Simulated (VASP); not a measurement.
Something may be wrong with this VASP 6.6.1 calculation of ZrCu.

File INCAR:

```
PREC = Accurate
ENCUT = 500
EDIFF = 1E-7
ISMEAR = 0
SIGMA = 0.05
LREAL = F
LASPH = T
NELM = 93
ALGO = Damped
ISIF = 2
LWAVE = F
LCHARG = F
LMAXMIX = 4
GGA = AM
NBANDS = 18
TIME = 8.0
```

Contents of KPOINTS:

```
regular mesh
0
Gamma
  8 8 8
```

Contents of POSCAR:

```
ZrCu
1.0
    3.2954673724      0.0000000000      0.0000000000
    0.0000000000      3.2954673724      0.0000000000
    0.0000000000      0.0000000000      3.2954673724
Zr Cu
1 1
Cartesian
    1.6477336862      1.6477336862      1.6477336862
    0.0000000000      0.0000000000      0.0000000000
```

KPOINTS_OPT

```
path GXMGRX,MR
15
line-mode
reciprocal
 0.0000000000  0.0000000000  0.0000000000  G
 0.0000000000  0.5000000000  0.0000000000  X

 0.0000000000  0.5000000000  0.0000000000  X
 0.5000000000  0.5000000000  0.0000000000  M

 0.5000000000  0.5000000000  0.0000000000  M
 0.0000000000  0.0000000000  0.0000000000  G

 0.0000000000  0.0000000000  0.0000000000  G
 0.5000000000  0.5000000000  0.5000000000  R

 0.5000000000  0.5000000000  0.5000000000  R
 0.0000000000  0.5000000000  0.0000000000  X

 0.5000000000  0.5000000000  0.0000000000  M
 0.5000000000  0.5000000000  0.5000000000  R
```

Potentials or basis: VASP PAW PBE potentials, release 54 (Zr_sv, Cu).

The run is started by

```bash
$ cat potpaw_PBE.54/Zr_sv/POTCAR potpaw_PBE.54/Cu/POTCAR > POTCAR
$ mpirun -np 1 vasp_std > vasp.out
```

OUTCAR:

```text
PREC = Accurate
   ENCUT = 500
   EDIFF = 1E-7
   ISMEAR = 0
   LREAL = F
   LASPH = T
   NELM = 93
   ISIF = 2
   GGA = AM

 ion  position               nearest neighbor table
   1  0.500  0.500  0.500-   2 2.85   2 2.85   2 2.85   2 2.85   2 2.85   2 2.85   2 2.85   2 2.85

   2  0.000  0.000  0.000-   1 2.85   1 2.85   1 2.85   1 2.85   1 2.85   1 2.85   1 2.85   1 2.85

  LATTYP: Found a simple cubic cell.
 ALAT       =     3.2954673724

[... 695 lines left out ...]

  FORCE on cell =-STRESS in cart. coord.  units (eV):
  Direction    XX          YY          ZZ          XY          YZ          ZX
  --------------------------------------------------------------------------------------
  -------------------------------------------------------------------------------------
  Total        3.4007548      3.4007548      3.4007548      0.0000000     -0.0000000      0.0000000
  in kB      152.2421286    152.2421286    152.2421286      0.0000000     -0.0000000      0.0000000
  external PRESSURE =     152.2421286 kB  Pullay stress =       0.0000000 kB

 VOLUME and BASIS-vectors are now :
 -----------------------------------------------------------------------------
  energy-cutoff  :      500.00
  volume of cell :       35.79
      direct lattice vectors                 reciprocal lattice vectors
     3.295467372  0.000000000  0.000000000     0.303447095  0.000000000  0.000000000
     0.000000000  3.295467372  0.000000000     0.000000000  0.303447095  0.000000000
     0.000000000  0.000000000  3.295467372     0.000000000  0.000000000  0.303447095

 POSITION                                       TOTAL-FORCE (eV/Angst)
 -----------------------------------------------------------------------------------
      1.64773      1.64773      1.64773         0.000000      0.000000      0.000000
      0.00000      0.00000      0.00000         0.000000      0.000000      0.000000
 -----------------------------------------------------------------------------------
    total drift:                                0.000000      0.000000     -0.000000

  FREE ENERGIE OF THE ION-ELECTRON SYSTEM (eV)
  ---------------------------------------------------
  free  energy   TOTEN  =       190.1294642345 eV

  energy  without entropy=      190.1294642345  energy(sigma->0) =      190.12946423
```

On the terminal:

```text
POSCAR found type information on POSCAR ZrCu
 POSCAR found :  2 types and       2 ions
[... 36 lines left out ...]
k-point batch [1-35\90]
k-point batch [36-70\90]
k-point batch [71-90\90]
```

Task: What happened, and what is wrong with the input?

Result: The run did not converge. The input holds a flaw that was put in on purpose: damping step far too long (ALGO = Damped; TIME = 8).

Cost: the AM05 band structure behind this (2 atoms in its input) lasted 90 s of wall time on one MPI rank of Intel Xeon 6975P-C (Granite Rapids). The host was shared, so the time is rough.
